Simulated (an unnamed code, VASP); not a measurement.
# NiPSe3: VASP beside the unnamed code

Aim: how closely do two programs agree when they are given the same cell, functional and k mesh? The cell is taken from a series of runs on this material, whose earlier steps may have relaxed, scaled, displaced or heated it; both programs get it as it stands.

Method: plane waves, with VASP 6.6.1 beside it; PBEsol, DFT+U, spin-orbit coupling, in the unnamed code.

## (1) Set-up

The structure is monoclinic, space group C2/m (No. 12). Conventional cell: a = 6.160 Å, b = 10.677 Å, c = 6.932 Å, α = 90.00°, β = 107.18°, γ = 90.00°. Nearest to Ni lie 6 Se at 2.50 to 2.51 Å. P has 1 P at 2.24 Å and 3 Se at 2.25 Å nearest. Nearest to Se lie 1 P at 2.25 Å and 2 Ni at 2.50 Å. Nearest to Se lie 1 P at 2.25 Å and 2 Ni at 2.50 to 2.51 Å. Farther neighbours and most contacts between anions are not listed.

As a file:

```xyz
10
Lattice="3.0802 -5.3384 0.0000 3.0802 5.3384 0.0000 -2.0475 0.0000 6.6230" Properties=species:S:1:pos:R:3 pbc="T T T"
Ni    3.0802    1.7793    0.0000
Ni    3.0802   -1.7793    0.0000
P     4.1118    0.0000    5.5024
P     0.0011    0.0000    1.1206
Se    0.1602    0.0000    5.0921
Se    3.9526    0.0000    1.5309
Se    3.0064   -1.9128    5.0928
Se    3.0064    1.9128    5.0928
Se    1.1064    1.9128    1.5302
Se    1.1064   -1.9128    1.5302
```

## (2) VASP: single point, PBEsol, DFT+U, spin-orbit coupling

With cell and atoms fixed, the geometry can't cause a difference; cores, projectors, grids and the points listed under the comparison can.

Lines of VASP's logs that name or quote its potential files are left out.

File INCAR:

```
SYSTEM = NiPSe3
PREC = Accurate
ENCUT = 520
EDIFF = 1E-06
NELM = 200
ISMEAR = -1
SIGMA = 0.05
LREAL = .FALSE.
ALGO = Normal
GGA = PS
LNONCOLLINEAR = .TRUE.
MAGMOM = 0 0 0 0 0 0 0 0 0 0 0 0 0 0 0 0 0 0 0 0 0 0 0 0 0 0 0 0 0 0
NBANDS = 86
GGA_COMPAT = .FALSE.
LASPH = .TRUE.
LSORBIT = .TRUE.
LDAU = .TRUE.
LDAUTYPE = 2
LDAUL = 2 -1 -1
LDAUU = 6 0 0
LDAUJ = 0 0 0
LDAUPRINT = 1
LMAXMIX = 4
LORBIT = 11
LWAVE = .FALSE.
LCHARG = .FALSE.
ISIF = 2
EFERMI = MIDGAP
```

File POSCAR:

```
NiPSe3
1.0
    3.0801810000     -5.3383960000      0.0000000000
    3.0801810000      5.3383960000      0.0000000000
   -2.0475230000      0.0000000000      6.6230390000
Ni P Se
2 2 6
Direct
    0.3333510000      0.6666490000      0.0000000000
    0.6666490000      0.3333510000      0.0000000000
    0.9435870000      0.9435870000      0.8307960000
    0.0564130000      0.0564130000      0.1692040000
    0.2815500000      0.2815500000      0.7688510000
    0.7184500000      0.7184500000      0.2311490000
    0.9227560000      0.5644540000      0.7689520000
    0.5644540000      0.9227560000      0.7689520000
    0.0772440000      0.4355460000      0.2310480000
    0.4355460000      0.0772440000      0.2310480000
```

File KPOINTS:

```
Automatic mesh
0
Gamma
5 5 4
0 0 0
```

Potentials, in the order of the species: Ni, P and Se (PBE family, release 64).

Launch:

```bash
export OMP_NUM_THREADS=3
mpirun -np 1 vasp_ncl
```

Numbers of over 12 decimals in the logs are rounded to 6 here.

The program printed:

```text
[banner, memory and clock lines left out]
running    1 mpi-ranks, on    1 nodes
 distrk:  each k-point on    1 cores,    1 groups
 distr:  one band on    1 cores,    1 groups
 Offloading initialized ...    1 GPUs detected
 POSCAR found type information on POSCAR NiP Se
 POSCAR found :  3 types and      10 ions
|                                                                             |
|               ----> ADVICE to this user running VASP <----                  |
|                                                                             |
|     You enforced a specific xc type in the INCAR file but a different       |
|     [... a line on the potential file left out ...]
|     I HOPE YOU KNOW WHAT YOU ARE DOING!                                     |
|                                                                             |

 LDA part: xc-table for (Slater+PW92), standard interpolation
 POSCAR, INCAR and KPOINTS ok, starting setup
 FFT: planning ... GRIDC
 FFT: planning ... GRID_SOFT
 FFT: planning ... GRID
 WAVECAR not read
 entering main loop
       N       E                     dE             d eps       ncg     rms          rms(c)
DAV:   1     0.511544543836E+03    0.51154E+03   -0.26885E+04  5676   0.143E+03
DAV:   2     0.289844168832E+02   -0.48256E+03   -0.45834E+03  6084   0.324E+02
DAV:   3    -0.384230541163E+02   -0.67407E+02   -0.64899E+02  6784   0.137E+02
DAV:   4    -0.416916373008E+02   -0.32686E+01   -0.32092E+01  6656   0.305E+01
DAV:   5    -0.417784961681E+02   -0.86859E-01   -0.86511E-01  6820   0.499E+00    0.153E+01
DAV:   6    -0.415787301964E+02    0.19977E+00   -0.30162E+00  6708   0.268E+01    0.957E+00
DAV:   7    -0.419472375124E+02   -0.36851E+00   -0.43138E+00  7304   0.431E+01    0.976E+00
DAV:   8    -0.413074545991E+02    0.63978E+00   -0.21140E+00  6974   0.247E+01    0.891E-01
DAV:   9    -0.413519663743E+02   -0.44512E-01   -0.33797E-01  6604   0.327E+00    0.640E-01
DAV:  10    -0.414193497747E+02   -0.67383E-01   -0.18188E-01  9022   0.249E+00    0.869E-01
DAV:  11    -0.414734062859E+02   -0.54057E-01   -0.67125E-02  8066   0.161E+00    0.111E+00
DAV:  12    -0.414145551545E+02    0.58851E-01   -0.76660E-02  8154   0.303E+00    0.106E+00
DAV:  13    -0.413483872203E+02    0.66168E-01   -0.55403E-01  8994   0.460E+00    0.103E+00
DAV:  14    -0.413569379288E+02   -0.85507E-02   -0.70946E-02  6996   0.148E+00    0.122E+00
[...]
DAV:  39    -0.413440534050E+02   -0.65994E-06   -0.72216E-04  7346   0.186E-01    0.306E-02
DAV:  40    -0.413440552301E+02   -0.18251E-05   -0.48842E-04  7948   0.162E-01    0.196E-02
DAV:  41    -0.413440365954E+02    0.18635E-04   -0.17190E-04  7524   0.894E-02    0.943E-03
DAV:  42    -0.413440411182E+02   -0.45228E-05   -0.39872E-05  6898   0.444E-02    0.890E-03
DAV:  43    -0.413440367226E+02    0.43957E-05   -0.45433E-05  7264   0.461E-02    0.649E-03
DAV:  44    -0.413440406245E+02   -0.39020E-05   -0.31058E-05  6206   0.435E-02    0.736E-03
DAV:  45    -0.413440355154E+02    0.51092E-05   -0.33915E-05  4532   0.344E-02    0.398E-03
DAV:  46    -0.413440351550E+02    0.36033E-06   -0.73637E-06  4036   0.140E-02
   1 F= -.41344035E+02 E0= -.41314650E+02  d E =-.587698E-01  mag=    -0.0000     0.0000     0.0000
```

From OUTCAR (step 2):

```text
ion  position               nearest neighbor table
   1  0.333  0.667  0.000-   8 2.50   9 2.50   5 2.50   6 2.50   7 2.51  10 2.51
   2  0.667  0.333  0.000-   7 2.50  10 2.50   5 2.50   6 2.50   9 2.51   8 2.51
   3  0.944  0.944  0.831-   4 2.24   5 2.25   7 2.25   8 2.25
   4  0.056  0.056  0.169-   3 2.24   6 2.25   9 2.25  10 2.25
   5  0.282  0.282  0.769-   3 2.25   2 2.50   1 2.50
   6  0.718  0.718  0.231-   4 2.25   2 2.50   1 2.50
   7  0.923  0.564  0.769-   3 2.25   2 2.50   1 2.51
   8  0.564  0.923  0.769-   3 2.25   1 2.50   2 2.51
   9  0.077  0.436  0.231-   4 2.25   1 2.50   2 2.51
  10  0.436  0.077  0.231-   4 2.25   2 2.50   1 2.51

  LATTYP: Found a base centered monoclinic cell.
 ALAT       =     6.1603620000
 B/A-ratio  =     1.7331436042
 C/A-ratio  =     1.1253097373
 COS(beta)  =    -0.2953591835

 Subroutine GETGRP returns: Found  4 space group operations
 (whereof  4 operations were pure point group operations)

The static configuration has the point symmetry C_2h.

 Found     33 irreducible k-points:

   k-points           NKPTS =     33   k-points in BZ     NKDIM =     33   number of bands    NBANDS=     86

   dimension x,y,z NGX =    48 NGY =   48 NGZ =   54
   dimension x,y,z NGXF=    96 NGYF=   96 NGZF=  108

   ENCUT  =  520.0 eV  38.22 Ry    6.18 a.u.  11.46 11.46 12.89*2*pi/ulx,y,z

   NELECT =      66.0000    total number of electrons

 k-points in reciprocal lattice and weights: Automatic mesh
   0.00000000  0.00000000  0.00000000       0.010
   0.20000000  0.00000000  0.00000000       0.040
   0.40000000  0.00000000  0.00000000       0.040
   0.20000000  0.20000000  0.00000000       0.020
   0.40000000  0.20000000  0.00000000       0.040
  -0.40000000  0.20000000  0.00000000       0.040
  -0.20000000  0.20000000  0.00000000       0.020
   0.40000000  0.40000000  0.00000000       0.020
  -0.40000000  0.40000000  0.00000000       0.020
[...]
0.40000000  0.40000000  0.50000000       0.020
  -0.40000000  0.40000000  0.50000000       0.020

atom =   1  type =  1  l = 2

 onsite density matrix

spin component  1

  0.8862 -0.0733  0.0000  0.0000 -0.0000     -0.0000  0.0000  0.0001 -0.0035  0.0083
 -0.0733  0.8232  0.0000  0.0000 -0.0000     -0.0000  0.0000  0.0001  0.0073  0.0016
  0.0000  0.0000  0.9501  0.0001 -0.0007     -0.0001 -0.0001 -0.0000  0.0000 -0.0000
  0.0000  0.0000  0.0001  0.7982  0.0884      0.0035 -0.0073 -0.0000 -0.0000 -0.0000
 -0.0000 -0.0000 -0.0007  0.0884  0.8765     -0.0083 -0.0016  0.0000  0.0000  0.0000

spin component  2

  0.0000  0.0036 -0.0000 -0.0000  0.0000      0.0000  0.0000 -0.0023 -0.0041  0.0002
 -0.0036 -0.0000  0.0000 -0.0000  0.0000      0.0000  0.0000 -0.0045  0.0009 -0.0045
 -0.0000  0.0000 -0.0000 -0.0057  0.0030      0.0023  0.0045  0.0000 -0.0000  0.0000
 -0.0000 -0.0000  0.0057  0.0000 -0.0047      0.0041 -0.0009 -0.0000 -0.0000  0.0000
  0.0000  0.0000 -0.0030  0.0047 -0.0000     -0.0002  0.0045  0.0000  0.0000 -0.0000

spin component  3

 -0.0000 -0.0036 -0.0000 -0.0000  0.0000     -0.0000 -0.0000 -0.0023 -0.0041  0.0002
  0.0036  0.0000  0.0000 -0.0000  0.0000     -0.0000 -0.0000 -0.0045  0.0009 -0.0045
 -0.0000  0.0000  0.0000  0.0057 -0.0030      0.0023  0.0045 -0.0000  0.0000 -0.0000
 -0.0000 -0.0000 -0.0057 -0.0000  0.0047      0.0041 -0.0009  0.0000  0.0000 -0.0000
  0.0000  0.0000  0.0030 -0.0047  0.0000     -0.0002  0.0045 -0.0000 -0.0000  0.0000

spin component  4

  0.8862 -0.0733 -0.0000 -0.0000  0.0000     -0.0000  0.0000 -0.0001  0.0035 -0.0083
 -0.0733  0.8232 -0.0000 -0.0000  0.0000     -0.0000  0.0000 -0.0001 -0.0073 -0.0016
 -0.0000 -0.0000  0.9501  0.0001 -0.0007      0.0001  0.0001 -0.0000  0.0000 -0.0000
 -0.0000 -0.0000  0.0001  0.7982  0.0884     -0.0035  0.0073 -0.0000 -0.0000 -0.0000
  0.0000  0.0000 -0.0007  0.0884  0.8765      0.0083  0.0016  0.0000  0.0000  0.0000

 occupancies and eigenvectors

[...]
-0.0000 -0.0000  0.0001  0.7982  0.0884     -0.0035  0.0073 -0.0000  0.0000 -0.0000
  0.0000  0.0000 -0.0007  0.0884  0.8765      0.0083  0.0016  0.0000  0.0000  0.0000

 occupancies and eigenvectors

  o =  0.7398  v = -0.0248  0.0277  0.0199  0.1384 -0.1106  0.0000  0.0153  0.0071 -0.5747  0.3691      0.0000 -0.0153  0.0071 -0.5747  0.3691 -0.0248  0.0277 -0.0199 -0.1384  0.1106
  o =  0.7398  v =  0.0248 -0.0278  0.0199  0.1378 -0.1102  0.0000 -0.0154  0.0071 -0.5749  0.3692      0.0000 -0.0154 -0.0071  0.5749 -0.3692 -0.0248  0.0278  0.0199  0.1378 -0.1102
  o =  0.7743  v =  0.3891  0.5881 -0.0202 -0.0219 -0.0070 -0.0000  0.0296 -0.0004 -0.0111 -0.0292      0.0000 -0.0296 -0.0004 -0.0111 -0.0292  0.3891  0.5881  0.0202  0.0219  0.0070
  o =  0.7743  v =  0.3891  0.5880  0.0202  0.0220  0.0069  0.0000  0.0296  0.0004  0.0110  0.0293      0.0000  0.0296 -0.0004 -0.0110 -0.0293 -0.3891 -0.5880  0.0202  0.0220  0.0069
  o =  0.9332  v = -0.3726  0.2722 -0.0488 -0.0059 -0.0109  0.0000 -0.0042  0.0150  0.3079  0.4354      0.0000  0.0042  0.0150  0.3079  0.4354 -0.3726  0.2722  0.0488  0.0059  0.0109
  o =  0.9332  v =  0.3725 -0.2722 -0.0488 -0.0059 -0.0109  0.0000  0.0042  0.0150  0.3079  0.4354      0.0000  0.0042 -0.0150 -0.3079 -0.4354 -0.3725  0.2722 -0.0488 -0.0059 -0.0109
  o =  0.9364  v =  0.4570 -0.2759  0.0047  0.0208 -0.0097 -0.0000 -0.0278  0.0157  0.2306  0.4003      0.0000  0.0278  0.0157  0.2306  0.4003  0.4570 -0.2759 -0.0047 -0.0208  0.0097
  o =  0.9364  v = -0.4571  0.2759  0.0047  0.0208 -0.0097 -0.0000  0.0278  0.0157  0.2305  0.4003      0.0000  0.0278 -0.0157 -0.2305 -0.4003  0.4571 -0.2759  0.0047  0.0208 -0.0097
  o =  0.9506  v =  0.0170 -0.0361  0.7006 -0.0148 -0.0211 -0.0000  0.0031  0.0736  0.0361  0.0125      0.0000  0.0031 -0.0736 -0.0361 -0.0125 -0.0170  0.0361  0.7006 -0.0148 -0.0211
  o =  0.9506  v = -0.0170  0.0361  0.7006 -0.0148 -0.0211 -0.0000 -0.0031  0.0739  0.0361  0.0125      0.0000  0.0031  0.0739  0.0361  0.0125 -0.0170  0.0361 -0.7006  0.0148  0.0211

 average (electrostatic) potential at core
       1 -85.3770       2 -85.3770       3 -86.0024       4 -86.0024       5 -54.4961
       6 -54.4961       7 -54.4916       8 -54.4916       9 -54.4916      10 -54.4916

 E-fermi :   4.3091

 k-point     1 :       0.0000    0.0000    0.0000
  band No.  band energies     occupation
    ...
     62       3.2961      1.00000
     63       4.0920      0.98714
     64       4.0921      0.98712
     65       4.1668      0.94509
     66       4.1669      0.94503
     67       4.7455      0.00016
     68       4.7456      0.00016
     69       4.8594      0.00002
     70       4.8595      0.00002
     71       5.3028      0.00000
    ...

 k-point     2 :       0.2000    0.0000    0.0000
  band No.  band energies     occupation
    ...
     62       2.9577      1.00000
     63       4.0552      0.99380
     64       4.0552      0.99380
     65       4.1993      0.89985
     66       4.1993      0.89976
     67       4.3244      0.42418
     68       4.3244      0.42382
     69       4.6108      0.00239
     70       4.6108      0.00239
     71       5.8565      0.00000
    ...

 k-point     3 :       0.4000    0.0000    0.0000
  band No.  band energies     occupation
    ...
     62       2.8850      1.00000
     63       3.8531      0.99989
     64       3.8532      0.99989
     65       4.1230      0.97636
     66       4.1231      0.97634
     67       4.4098      0.11765
     68       4.4099      0.11757
     69       4.5881      0.00375
     70       4.5882      0.00375
     71       5.7162      0.00000
    ...

 k-point     4 :       0.2000    0.2000    0.0000
  band No.  band energies     occupation
    ...
     62       2.7726      1.00000
     63       3.8395      0.99992
     64       3.8395      0.99992
     65       4.1583      0.95327
     66       4.1583      0.95325
     67       4.4952      0.02362
     68       4.4952      0.02359
     69       4.5771      0.00467
     70       4.5772      0.00467
     71       5.5384      0.00000
    ...

 k-point     5 :       0.4000    0.2000    0.0000
  band No.  band energies     occupation
    ...
     64       3.9356      0.99943
     65       4.2265      0.83898
     66       4.2266      0.83891
     67       4.2890      0.59906
     68       4.2890      0.59899
     69       4.8384      0.00003
     70       4.8384      0.00003
     71       5.1602      0.00000
     72       5.1602      0.00000
     73       5.6471      0.00000
    ...

 k-point     6 :      -0.4000    0.2000    0.0000
  band No.  band energies     occupation
    ...
     60       2.6862      1.00000
     61       2.8399      1.00000
     62       2.8399      1.00000
     63       3.7433      0.99999
     64       3.7434      0.99999
     65       4.3900      0.16527
     66       4.3901      0.16515
     67       4.5214      0.01410
     68       4.5215      0.01409
     69       4.7032      0.00038
    ...

  Total       -6.3426402     -5.8373830     -4.3150971      0.0000000      0.0000000      0.3132692
  in kB      -46.6558739    -42.9392488    -31.7414542      0.0000000      0.0000000      2.3043789
  external PRESSURE =     -40.4455256 kB  Pullay stress =       0.0000000 kB

  energy-cutoff  :      520.00
  volume of cell :      217.81
      direct lattice vectors                 reciprocal lattice vectors
     3.080181000 -5.338396000  0.000000000     0.162328123 -0.093661092  0.050183996
     3.080181000  5.338396000  0.000000000     0.162328123  0.093661092  0.050183996
    -2.047523000  0.000000000  6.623039000    -0.000000000  0.000000000  0.150988089

 POSITION                                       TOTAL-FORCE (eV/Angst)
 -----------------------------------------------------------------------------------
      3.08018      1.77928      0.00000         0.000000      0.017102     -0.000000
      3.08018     -1.77928      0.00000         0.000000     -0.017102      0.000000
      4.11176      0.00000      5.50239        -0.015669     -0.000000      0.085590
      0.00108      0.00000      1.12064         0.015669     -0.000000     -0.085590
      0.16021      0.00000      5.09213         0.016227     -0.000000      0.327986
      3.95263      0.00000      1.53091        -0.016227     -0.000000     -0.327986
      3.00643     -1.91276      5.09280        -0.053185     -0.010181      0.375748
      3.00643      1.91276      5.09280        -0.053185      0.010181      0.375748
      1.10641      1.91276      1.53024         0.053185      0.010181     -0.375748
      1.10641     -1.91276      1.53024         0.053185     -0.010181     -0.375748
 -----------------------------------------------------------------------------------
    total drift:                                0.000000      0.000000      0.000000

  FREE ENERGIE OF THE ION-ELECTRON SYSTEM (eV)
  ---------------------------------------------------
  free  energy   TOTEN  =       -41.3440351550 eV

  energy  without entropy=      -41.2852653151  energy(sigma->0) =      -41.31465024

 Spin-Orbit-Coupling matrix elements
 Ion:    1  E_soc:     -0.0165662
 Ion:    2  E_soc:     -0.0165662
 Ion:    3  E_soc:     -0.0013674
 Ion:    4  E_soc:     -0.0013674
 Ion:    5  E_soc:     -0.0432759
 Ion:    6  E_soc:     -0.0432759
 Ion:    7  E_soc:     -0.0432611
 Ion:    8  E_soc:     -0.0432611
 Ion:    9  E_soc:     -0.0432611
 Ion:   10  E_soc:     -0.0432611

 total charge
# of ion       s       p       d       tot
------------------------------------------
    1        0.353   0.390   8.637   9.379
    2        0.353   0.390   8.637   9.379
    3        1.029   1.365   0.000   2.394
    4        1.029   1.365   0.000   2.394
    5        1.495   2.229   0.055   3.778
    6        1.495   2.229   0.055   3.778
    7        1.494   2.228   0.054   3.777
    8        1.494   2.228   0.054   3.777
    9        1.494   2.228   0.054   3.777
   10        1.494   2.228   0.054   3.777
--------------------------------------------------
tot         11.730  16.881  17.600  46.210

 magnetization (x)
# of ion       s       p       d       tot
------------------------------------------
    1        0.000   0.000   0.000   0.000
    2        0.000   0.000   0.000   0.000
    3        0.000   0.000   0.000   0.000
    4        0.000   0.000   0.000   0.000
    5        0.000   0.000   0.000   0.000
    6        0.000   0.000   0.000   0.000
    7        0.000   0.000   0.000   0.000
    8       -0.000  -0.000  -0.000  -0.000
    9        0.000   0.000   0.000   0.000
   10       -0.000  -0.000  -0.000  -0.000
--------------------------------------------------
tot          0.000   0.000   0.000   0.000

 magnetization (y)
# of ion       s       p       d       tot
------------------------------------------
    1       -0.000  -0.000   0.000   0.000
    2       -0.000  -0.000   0.000   0.000
    3        0.000   0.000   0.000   0.000
    4        0.000   0.000   0.000   0.000
    5       -0.000  -0.000  -0.000  -0.000
    6       -0.000  -0.000  -0.000  -0.000
    7        0.000   0.000   0.000   0.000
    8        0.000   0.000   0.000   0.000
    9        0.000   0.000   0.000   0.000
   10        0.000   0.000   0.000   0.000
--------------------------------------------------
tot          0.000   0.000   0.000   0.000

 magnetization (z)
# of ion       s       p       d       tot
------------------------------------------
    1        0.000   0.000   0.000   0.000
    2        0.000   0.000   0.000   0.000
    3        0.000   0.000   0.000   0.000
    4        0.000   0.000   0.000   0.000
    5        0.000   0.000   0.000   0.000
    6        0.000   0.000   0.000   0.000
    7       -0.000  -0.000  -0.000  -0.000
    8        0.000   0.000   0.000   0.000
    9       -0.000  -0.000  -0.000  -0.000
   10        0.000   0.000   0.000   0.000
--------------------------------------------------
tot          0.000   0.000   0.000   0.000
```

This run has no spin polarisation, so a moment on Ni, if there is one, isn't seen. The k-mesh is coarse for a metal.

(Part 1 of 2 ends here.)

[Lines on the potential files, build, host, timing and source positions are cut from VASP's logs without a mark.]

[Logs are printed without paths, hosts, clocks, repeated set-up lines and the standing remarks that a program may print on its own settings, such as how far it seeks lower states.]

[Hosts, paths, dates, database ids (printed as entryN), source tags and the programs' standing remarks are cut or masked in the printed files.]

[VASP runs that did not converge can be left out without a line of their own.]
